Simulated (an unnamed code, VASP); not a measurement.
# TaCl2O in two plane-wave programs, part 2 of 2

One calculation is typed for both programs; each brings its own data sets. How far apart do they land? Of the first pair: The structure shown is the start of the unnamed-code relaxation below; VASP solves that cell, so the two are compared at the walk's first step.

VASP 6.6.1 and the unnamed code.

So far: Starting point; the unnamed code: relaxation, LDA; VASP: single point, LDA, start cell, pair 1.

### 3. VASP: single point, LDA, start cell, pair 1 (continued)

Level of this step: LDA; plane waves and PAW (Ta_pv, Cl, O) (VASP).

Numbers of over 12 decimals in the logs are rounded to 6 here.

Parts of OUTCAR (step 3):

```text
ion  position               nearest neighbor table
   1  0.500  0.000  0.315-   4 1.89   4 1.89   3 2.51   2 2.51   3 2.51   2 2.51
   2  0.000  0.000  0.371-   1 2.51   1 2.51
   3  0.000  0.000  0.259-   1 2.51   1 2.51
   4  0.500  0.500  0.315-   1 1.89   1 1.89

  LATTYP: Found a simple orthorhombic cell.
 ALAT       =     3.6451310000
 B/A-ratio  =     1.0353257537
 C/A-ratio  =     8.4220951181

 Subroutine GETGRP returns: Found  8 space group operations
 (whereof  4 operations were pure point group operations)

The static configuration has the point symmetry C_2v.
 The point group associated with its full space group is D_2h.

 Found     16 irreducible k-points:

   k-points           NKPTS =     16   k-points in BZ     NKDIM =     16   number of bands    NBANDS=     21

   dimension x,y,z NGX =    28 NGY =   28 NGZ =  240
   dimension x,y,z NGXF=    56 NGYF=   56 NGZF=  480

   ENCUT  =  520.0 eV  38.22 Ry    6.18 a.u.   6.78  7.02 57.08*2*pi/ulx,y,z

   NELECT =      31.0000    total number of electrons

 k-points in reciprocal lattice and weights: Automatic mesh
   0.00000000  0.00000000  0.00000000       0.028
   0.16666667  0.00000000  0.00000000       0.056
   0.33333333  0.00000000  0.00000000       0.056
   0.50000000  0.00000000  0.00000000       0.028
   0.00000000  0.16666667  0.00000000       0.056
   0.16666667  0.16666667  0.00000000       0.111
   0.33333333  0.16666667  0.00000000       0.111
   0.50000000  0.16666667  0.00000000       0.056
   0.00000000  0.33333333  0.00000000       0.056
[...]
0.33333333  0.50000000  0.00000000       0.056
   0.50000000  0.50000000  0.00000000       0.028

 dipolmoment           0.000000      0.000000      0.000001 electrons x Angstroem

 average (electrostatic) potential at core
       1 -48.1776       2-104.0558       3-104.0558       4 -80.8827

 E-fermi :  -3.2359

 k-point     1 :       0.0000    0.0000    0.0000
  band No.  band energies     occupation
    ...
     12      -7.2987      2.00000
     13      -7.2468      2.00000
     14      -6.8222      2.00000
     15      -6.5054      2.00000
     16      -4.0635      2.00000
     17      -3.1200      0.17940
     18      -2.3863      0.00000
     19      -0.6820      0.00000
     20      -0.6126      0.00000
     21       0.9712      0.00000

 k-point     2 :       0.1667    0.0000    0.0000
  band No.  band energies     occupation
    ...
     12      -7.2012      2.00000
     13      -7.1666      2.00000
     14      -7.0237      2.00000
     15      -6.6519      2.00000
     16      -3.4286      1.95850
     17      -3.0860      0.09507
     18      -2.6223      0.00001
     19      -1.0100      0.00000
     20      -0.0787      0.00000
     21       1.5159      0.00000

 k-point     3 :       0.3333    0.0000    0.0000
  band No.  band energies     occupation
    ...
     11      -7.5649      2.00000
     12      -7.3376      2.00000
     13      -6.9710      2.00000
     14      -6.9538      2.00000
     15      -6.8572      2.00000
     16      -3.1408      0.25991
     17      -2.9868      0.01365
     18      -2.6314      0.00001
     19      -0.6514      0.00000
     20       0.4797      0.00000
    ...

  Total       -6.0695298      2.9453331     -1.3337209      0.0000000      0.0000000      0.0000000
  in kB      -23.0265594     11.1739938     -5.0598652      0.0000000      0.0000000      0.0000000
  external PRESSURE =      -5.6374769 kB  Pullay stress =       0.0000000 kB

  energy-cutoff  :      520.00
  volume of cell :      422.32
      direct lattice vectors                 reciprocal lattice vectors
     3.645131000  0.000000000  0.000000000     0.274338563  0.000000000  0.000000000
     0.000000000  3.773898000  0.000000000     0.000000000  0.264978015  0.000000000
     0.000000000  0.000000000 30.699640000     0.000000000  0.000000000  0.032573672

 POSITION                                       TOTAL-FORCE (eV/Angst)
 -----------------------------------------------------------------------------------
      1.82256      0.00000      9.66470         0.000000      0.000000     -0.000000
      0.00000      0.00000     11.38961         0.000000      0.000000     -0.372160
      0.00000      0.00000      7.93979         0.000000      0.000000      0.372160
      1.82256      1.88695      9.66470         0.000000      0.000000      0.000000
 -----------------------------------------------------------------------------------
    total drift:                                0.000897      0.000000     -0.000003

  FREE ENERGIE OF THE ION-ELECTRON SYSTEM (eV)
  ---------------------------------------------------
  free  energy   TOTEN  =       -29.8718985807 eV

  energy  without entropy=      -29.8566015782  energy(sigma->0) =      -29.86425008

 vacuum level on the upper side and lower side of the slab         1.586         1.586

 total charge
# of ion       s       p       d       tot
------------------------------------------
    1        0.306   6.260   2.242   8.808
    2        1.596   3.493   0.000   5.089
    3        1.596   3.493   0.000   5.089
    4        1.572   3.513   0.000   5.085
--------------------------------------------------
tot          5.069  16.759   2.242  24.071

[... 3 further parts left out ...]
```

This run has no spin polarisation. Its electron count is odd, so without a moment it is a metal by construction.

### 4. Comparison

Known differences besides the potentials themselves: the two LDA forms differ slightly; the unnamed code cuts the interaction across the vacuum, VASP repeats the sheet with a dipole correction (LDIPOL); the data sets hold 33 valence electrons in the unnamed code (on its default PAW (the set named soft_2) files) and 31 in VASP; the cutoff is 420 eV in the unnamed code and 520 eV in VASP; VASP's log shows a relativistic correction to its local exchange, the unnamed code's none. Total energies have different zeros and are not compared.

Forces (eV/Å; atoms numbered as in POSCAR):

```tsv
atom	unnamed code x, y, z	VASP x, y, z
Ta1	0.000, 0.000, 0.000	0.000, 0.000, 0.000
Cl2	0.000, 0.000, -0.409	0.000, 0.000, -0.372
Cl3	0.000, 0.000, 0.409	0.000, 0.000, 0.372
O4	0.000, 0.000, 0.000	0.000, 0.000, 0.000
```

The forces differ by 15 meV/Å r.m.s., which is 9.9 % of the r.m.s. force of 0.152 eV/Å (both taken over all components). Where the cell holds vacuum, a pressure given here is an average over it and none of the material.

### 5. Further runs

Further runs change the set-up of one program: the unnamed code's method, potentials or start, or VASP's data sets, cutoff or form of LDA. The table gives that difference for each run.

```tsv
run	r.m.s. force difference (meV/Å)
as above	15
VASP with the data sets Ta_sv_GW, Cl and O	11
```

### 6. The unnamed code: relaxation, LDA

This run makes the geometry at which the two programs are then compared.

The structure compared here is the end of the unnamed-code relaxation.

This is the run of step 2 again, met here at its other cell.

### 7. VASP: single point, LDA, relaxed cell, pair 2

The same cell, functional (in two slightly different forms), mesh and smearing now go to VASP, with its own data sets.

INCAR

```
SYSTEM = TaCl2O
PREC = Accurate
ENCUT = 520
EDIFF = 1E-06
NELM = 120
ISMEAR = -1
SIGMA = 0.05
LREAL = .FALSE.
ALGO = Normal
GGA = CA
NBANDS = 21
LASPH = .TRUE.
LORBIT = 11
LWAVE = .FALSE.
LCHARG = .FALSE.
ISIF = 2
LDIPOL = .TRUE.
IDIPOL = 3
DIPOL = 0.5 0.5 0.315
LVHAR = .TRUE.
GGA_COMPAT = .FALSE.
NELMDL = -8
```

POSCAR

```
TaCl2O
1.0
    3.1373899700      0.0000000000      0.0000000000
    0.0000000000      3.8160897713      0.0000000000
    0.0000000000      0.0000000000     30.6996400303
Ta Cl O
1 2 1
Direct
    0.5000000000      0.0000000000      0.3148146900
    0.0000000000      0.0000000000      0.3757488084
    0.0000000000      0.0000000000      0.2538805716
    0.5000000000      0.5000000000      0.3148146900
```

KPOINTS

```
Automatic mesh
0
Gamma
6 6 1
0 0 0
```

Potentials, in the order of the species: Ta_pv, Cl and O (LDA family, release 64).

Run with:

```console
mpirun -np 1 vasp_std
```

Log:

```text
[... set-up lines as in an earlier step ...]
 entering main loop
       N       E                     dE             d eps       ncg     rms          rms(c)
DAV:   1     0.258062036690E+03    0.25806E+03   -0.12720E+04   816   0.106E+03
DAV:   2     0.694500965628E+01   -0.25112E+03   -0.24302E+03  1022   0.230E+02
DAV:   3    -0.327470648057E+02   -0.39692E+02   -0.39379E+02   817   0.100E+02
DAV:   4    -0.339853220719E+02   -0.12383E+01   -0.12239E+01   923   0.195E+01
[...]
DAV:  25    -0.303684395895E+02   -0.31501E-05   -0.78816E-08   496   0.108E-03    0.655E-04
DAV:  26    -0.303684415518E+02   -0.19622E-05   -0.70864E-08   501   0.651E-04    0.126E-04
DAV:  27    -0.303684423370E+02   -0.78525E-06   -0.24683E-08   496   0.410E-04
   1 F= -.30368442E+02 E0= -.30367835E+02  d E =-.121540E-02
```

OUTCAR, selected parts (step 7):

```text
  Total        0.0729814      0.5346985      0.1136599      0.0000000      0.0000000      0.0000000
  in kB        0.3181282      2.3307689      0.4954475      0.0000000      0.0000000      0.0000000
  external PRESSURE =       1.0481148 kB  Pullay stress =       0.0000000 kB

 POSITION                                       TOTAL-FORCE (eV/Angst)
 -----------------------------------------------------------------------------------
      1.56869      0.00000      9.66470         0.000000      0.000000     -0.000000
      0.00000      0.00000     11.53535         0.000000      0.000000      0.044197
      0.00000      0.00000      7.79404         0.000000      0.000000     -0.044197
      1.56869      1.90804      9.66470         0.000000      0.000000     -0.000000
 -----------------------------------------------------------------------------------
    total drift:                                0.000000     -0.000000     -0.000016

  FREE ENERGIE OF THE ION-ELECTRON SYSTEM (eV)
  ---------------------------------------------------
  free  energy   TOTEN  =       -30.3684423370 eV

  energy  without entropy=      -30.3672269343  energy(sigma->0) =      -30.36783464

[... 1 part as in an earlier step ...]

[... 2 further parts left out ...]
[key lines of the parts left out:]
E-fermi :  -3.4056
```

### 8. Differences

What differs besides the data sets and the points named for the pairs above, as far as they apply: the data sets hold 33 valence electrons in the unnamed code (on its default PAW (the set named soft_2) files) and 31 in VASP. Total energies have different zeros and are not compared.

The largest component of a force difference here is 44 meV/Å. Where the cell holds vacuum, a pressure given here is an average over it and none of the material.

### 9. Summary of results

```
r.m.s. force difference (single point, LDA, start cell, pair 1)   : 15 meV/Å
r.m.s. force difference (single point, LDA, relaxed cell, pair 2) : 18 meV/Å
```

In words: The r.m.s. force difference is 18 meV/Å (single point, LDA, relaxed cell, pair 2), beyond the 12 meV/Å picked in this series as the mark of a large difference. The data sets hold unlike numbers of valence electrons (33 in the unnamed code and 31 in VASP), so part of the differences may come from the potentials. Single point, LDA, start cell, pair 1, VASP with the data sets Ta_sv_GW, Cl and O: r.m.s. force difference goes from 15 to 11 meV/Å. What causes the difference of the single point, LDA, relaxed cell, pair 2 pair stays open here. How closely two codes agree says nothing of how well the functional describes the real material.

[Lines on the potential files, build, host, timing and source positions are cut from VASP's logs without a mark.]

[Logs are printed without paths, hosts, clocks, repeated set-up lines and the standing remarks that a program may print on its own settings, such as how far it seeks lower states.]

[Hosts, paths, dates, database ids (printed as entryN), source tags and the programs' standing remarks are cut or masked in the printed files.]

[VASP runs that did not converge can be left out without a line of their own.]
